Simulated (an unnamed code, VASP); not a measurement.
# SnAs: VASP beside the unnamed code, part 2 of 2

One calculation is typed for both programs; each brings its own data sets. How far apart do they land? The cell is taken from a series of runs on this material, whose earlier steps may have relaxed, scaled, displaced or heated it; both programs get it as it stands.

VASP 6.6.1 and the unnamed code.

So far: The structure; VASP: zone-centre phonons, RPBE.

**3. The unnamed code: zone-centre phonons, RPBE**

Level of this step: the unnamed code beside VASP: Kohn-Sham DFT, plane waves, RPBE (unnamed code).

The unnamed code runs on its default PAW (the set named soft_2) files.

The same cell, functional, mesh and smearing now go to the unnamed code, which takes its cutoff from its data sets.

Input file input.yaml:

```yaml
crystal:
  lattice:
    - [0.0, 2.9267533902, 2.9267533902]
    - [2.9267533902, 0.0, 2.9267533902]
    - [2.9267533902, 2.9267533902, 0.0]
  atoms:
    - { symbol: Sn, position: [0.0, 0.0, 0.0] }
    - { symbol: As, position: [0.5, 0.5, 0.5] }
kpoints:
  mp_grid: { grid: [12, 12, 12] }
hamiltonian:
  xc: rpbe
scf:
  occupations: { method: methfessel_paxton, width: 0.15 }
output:
  eigenvalues: true
phonons:
  method: dfpt
```

Started as:

```sh
$ dft run input.yaml --threads 4 --pin off --max-ram 7168MiB --backend cpu --events-out ev --progress --plain --runs-dir out
```

Numbers of over 12 decimals in the logs are rounded to 6 here.

What it wrote:

```text
Engine: dft, x86_64-unknown-linux-gnu
Pseudopotentials: kind: paw
Pseudopotential: Sn, paw, valence charge 14, recommended cutoff 420 eV (normal), Sn.paw
Pseudopotential: As, paw, valence charge 15, recommended cutoff 420 eV (normal), As.paw
Functional definition: RPBE
  parameter kappa = 0.804
  parameter beta = 0.066725
  exchange = rpbe_x(kappa = kappa, mu = beta*pi^2/3)
  correlation = pbe_c(beta = beta)
Crystal: 2 atoms, lattice volume = 50.140 Å³
Basis set: ecut = 420 eV, 941 PW (Γ), exchange–correlation on 60×60×60 points (8 copies of the dense FFT grid, shifted against one another)
Bands: 19, of which v1, the nominal top of the filled ones, is band 15 counted from 1 (14 counted from 0)
Symmetry: 48 space group operations
k-points: 163 of 1728 (irreducible under 8 space group operations, time reversal used)
Non-local potential: Sn, projectors of the file, l = 0: 2, l = 1: 2, l = 2: 2, l = 3: 2
Non-local potential: As, projectors of the file, l = 0: 2, l = 1: 2, l = 2: 3, l = 3: 1
PAW form: soft (Blöchl's): semilocal exchange-correlation on the pseudo side does not see the compensation charge
PAW frozen core: Sn, regenerated for the run's functional, and the local potential with it (the file was generated under x = pbe(κ = 0.804, μ = 0.219515), c = pbe(β = 0.066725))
PAW frozen core: As, regenerated for the run's functional, and the local potential with it (the file was generated under x = pbe(κ = 0.804, μ = 0.219515), c = pbe(β = 0.066725))
PAW one-centre angular grid: Sn, 590 points (default); XC on 64 Gauss nodes
PAW one-centre angular grid: As, 590 points (default); XC on 64 Gauss nodes
Initial density: superposition of atomic densities (neutral atoms: chi_scale 0, normalization atom), corrected by the library's trained network
Initial wavefunctions: pseudopotential atomic-orbital guess
Functional: x = rpbe, c = pbe(β = 0.066725)
SCF iter   1: F=—  HF=-10894.857937 eV  |F-HF|=—  |Δ(HF+E_count)|=         —  Δρ=2.66e-3  dr2=1.92e-3  ethr=1.77e-3  ⟨swp⟩=5.3  Hψ=14654  notcnv=0
preconditioner: auto → Kerker (q_TF=auto, 2.490 Å⁻¹)  [metal: Δε(μ)=0.015 eV  Ē_g=18.158 eV  σ=0.150 eV  W_gap=0.09  n_scr=14 (ndim 8)  ℏωp=22.9 eV  f_vac=0.003  D(μ)=0.44/eV (n_scr^D=0)]
SCF iter   2: F=—  HF=-10894.856632 eV  |F-HF|=—  |Δ(HF+E_count)|=   1.31e-3  S|Δr|=    0.00e0  Δρ=1.26e-3  dr2=6.10e-4  ethr=6.61e-6  ⟨swp⟩=2.0  Hψ=6228  notcnv=0
SCF iter   3: F=—  HF=-10894.856545 eV  |F-HF|=—  |Δ(HF+E_count)|=   8.71e-5  S|Δr|=    0.00e0  Δρ=4.73e-4  dr2=9.92e-5  ethr=2.10e-6  ⟨swp⟩=2.4  Hψ=5192  notcnv=0
SCF iter   4: F=—  HF=-10894.856520 eV  |F-HF|=—  |Δ(HF+E_count)|=   2.47e-5  S|Δr|=    0.00e0  Δρ=1.40e-4  dr2=1.42e-5  ethr=3.42e-7  ⟨swp⟩=2.0  Hψ=3895  notcnv=0
SCF iter   5: F=—  HF=-10894.856521 eV  |F-HF|=—  |Δ(HF+E_count)|=   2.41e-7  S|Δr|=    0.00e0  Δρ=7.01e-5  dr2=3.66e-6  ethr=4.90e-8  ⟨swp⟩=2.3  Hψ=5461  notcnv=0
SCF iter   6: F=—  HF=-10894.856522 eV  |F-HF|=—  |Δ(HF+E_count)|=   1.14e-6  S|Δr|=    0.00e0  Δρ=1.90e-5  dr2=2.44e-7  ethr=1.26e-8  ⟨swp⟩=2.8  Hψ=4571  notcnv=0
SCF iter   7: F=—  HF=-10894.856521 eV  |F-HF|=—  |Δ(HF+E_count)|=   3.85e-7  S|Δr|=    0.00e0  Δρ=5.44e-6  dr2=1.40e-8  ethr=8.42e-10  ⟨swp⟩=2.0  Hψ=4650  notcnv=0
SCF iter   8: F=—  HF=-10894.856521 eV  |F-HF|=—  |Δ(HF+E_count)|=   1.25e-8  S|Δr|=    0.00e0  Δρ=8.92e-7  dr2=4.83e-10  ethr=4.82e-11  ⟨swp⟩=2.0  Hψ=5463  notcnv=0
SCF iter   9: F=—  HF=-10894.856521 eV  |F-HF|=—  |Δ(HF+E_count)|=   1.37e-9  S|Δr|=    0.00e0  Δρ=1.90e-7  dr2=1.40e-11  ethr=1.67e-12  ⟨swp⟩=2.0  Hψ=3850  notcnv=0
SCF iter  10: F=-10894.856521 eV  HF=-10894.856521 eV  |F-HF|=1.82e-12  |Δ(HF+E_count)|=  1.46e-11  S|Δr|=    0.00e0  Δρ=2.96e-8  dr2=3.92e-13  ethr=1.00e-12  ⟨swp⟩=6.2  Hψ=13562  notcnv=0
SCF 1 converged in 10 iterations: F = -10894.856521 eV  dr2 = 3.92e-13
  greatest PAW one-centre occupation: 0.999 electrons in one spin orbital (limit 2), on the As atom at site 1 (counted from 0), in its partial waves of l = 2
DFPT response loops at Γ: preconditioner auto → Kerker (q_TF=auto, 2.490 Å⁻¹) (partly filled bands, converged f_vac=0.001); β = 1.00, the filter's whole step (`scf.mixing.beta` (0.50) is not read by the response loops under this deck's `scf.mixing.preconditioner`; to damp them name `kerker` or `kerker_dos`, under which they read `scf.mixing.beta`, and type it under 1.00, their step now; both keys bind the ground state too); Broyden in place of MSR1
SCF converged after 10 iterations
Stability not checked: this state was not tested for a lower state beside it, because cold or Methfessel-Paxton smearing, or corrected tetrahedra, fill the levels in a way that the test cannot read (fill_not_monotonic; see scf.lower_state_search)
Free energy (F): -10894.856521 eV
Harris-Foulkes:  -10894.856521 eV  (|F-HF|=1.82e-12)
Internal energy: -10894.856838 eV  (E = F + TS)
E sigma→0 (E₀):  -10894.856601 eV
Entropy (-TS):   0.000317 eV (0.158 meV/atom)
Fermi energy:    10.159818 eV
--- Per-component energies (eV) ---
  E_band       = -322.241746
  E_kinetic    = 287.456374
  E_local      = -2576.358485  (includes V_loc(G=0)·N_el)
  E_nonlocal   = -705.215349
  E_hartree    = 1483.210463
  E_xc         = -461.763641
  E_vxc        = -173.588388  (∫ρ·V_xc dr)
  E_paw        = -5984.839358  (= ΣΔE_a)
  E_vpaw       = -120.956827  (= ΣTr[D̂ρ^β])
  E_aug_tail   = 0.000007  (compensation charges beyond the density's cutoff)
  E_ewald      = -2937.138971
  E_core_change = -0.207878  (= ΣΔE_core)
  E_smearing   = 0.000317  (= −TS)
  E_closure    = -0.000000  (closes the sum)
  Σ components = -10894.856521   (vs F -10894.856521, Δ=0.00e0)
--- Band table (eV; the first three rows and the last of 163) ---
  k-point 0: bands = [... 11 lower, 7.1392, 9.1517, 9.1517, 9.1517, 15.3989, 15.3989, 15.3989, 16.2021]
  k-point 1: bands = [... 11 lower, 6.5849, 9.1607, 9.1607, 9.5655, 14.9100, 14.9100, 14.9253, 16.2111]
  k-point 2: bands = [... 11 lower, 5.5220, 9.1946, 9.1946, 10.1989, 13.9985, 13.9985, 14.1308, 16.2842]
  k-point 162: bands = [... 11 lower, 3.3358, 5.7233, 5.7233, 10.9346, 12.2480, 16.1245, 16.1245, 18.5286]
--- Phonons (Γ-DFPT): 2 representative perturbations + reference, on 163 of 1728 k-points (Σ response iterations 6) ---
  k mesh reduced under 8 symmetry operations, with k and −k counted as one. Each operation leaves every solved perturbation unchanged. A smaller set is not used because it would not reduce the number of displacements times k-points to solve
  ASR residual: 2.045e-5 → 0.000e0 eV/Å²; symmetrization residual: 8.178e-6 eV/Å²
  ASR residual per site (eV/Å²): 2.04e-5 1.05e-6
  Γ frequencies (cm⁻¹): 0.00 0.00 0.00 67.65 67.65 67.65
  non-analytic LO–TO correction: not included (Born effective charges unavailable; polar crystals: no LO–TO splitting at Γ)
```

Elapsed: 13 s, on 4 threads of AMD EPYC 9R45 (Zen 5), overloaded host; peak memory 0.81 GiB.

Reading the cycles: dr2 is the Hartree energy of the density residual (eV), the measure of convergence; HF is the Harris–Foulkes estimate of the energy, which meets the free energy F at convergence.

**4. Differences**

Known differences besides the potentials themselves: the data sets hold 29 valence electrons in the unnamed code (on its default PAW (the set named soft_2) files) and 19 in VASP; the cutoff is 420 eV in the unnamed code and 500 eV in VASP; the unnamed code makes its cores anew for this functional, VASP keeps those of its PBE data sets. Total energies have different zeros and are not compared.

Both answers:

| quantity | unnamed code | VASP | difference |
| --- | --- | --- | --- |
| optical mode 1 to 3 (cm⁻¹) | 67.7 | 69.0 | -1.94 % |

Modes are paired by rising frequency, not by their patterns, so a pair may set unlike modes beside each other; they are those without the splitting of longitudinal modes.

**5. What came out**

| Property | Result |
| --- | --- |
| r.m.s. difference of the optical zone-centre modes, each program's sorted by frequency (zone-centre phonons, RPBE) | 1.3 cm⁻¹ |
| difference in optical mode 1 to 3 (zone-centre phonons, RPBE) | -1.9 % |

**Reading.** The r.m.s. difference of the optical zone-centre modes, each program's sorted by frequency is 1.3 cm⁻¹ (zone-centre phonons, RPBE). The data sets hold unlike numbers of valence electrons (29 in the unnamed code and 19 in VASP), so part of the differences may come from the potentials. Among the rows given in per cent, the largest difference of the zone-centre phonons, RPBE pair is in optical mode 1 to 3, -1.9 %. 2 further pairs of this series are not shown here. How closely two codes agree says nothing of how well the functional describes the real material.

[Lines on the potential files, build, host, timing and source positions are cut from VASP's logs without a mark.]

[Logs are printed without paths, hosts, clocks, repeated set-up lines and the standing remarks that a program may print on its own settings, such as how far it seeks lower states.]

[Hosts, paths, dates, database ids (printed as entryN), source tags and the programs' standing remarks are cut or masked in the printed files.]

[VASP runs that did not converge can be left out without a line of their own.]
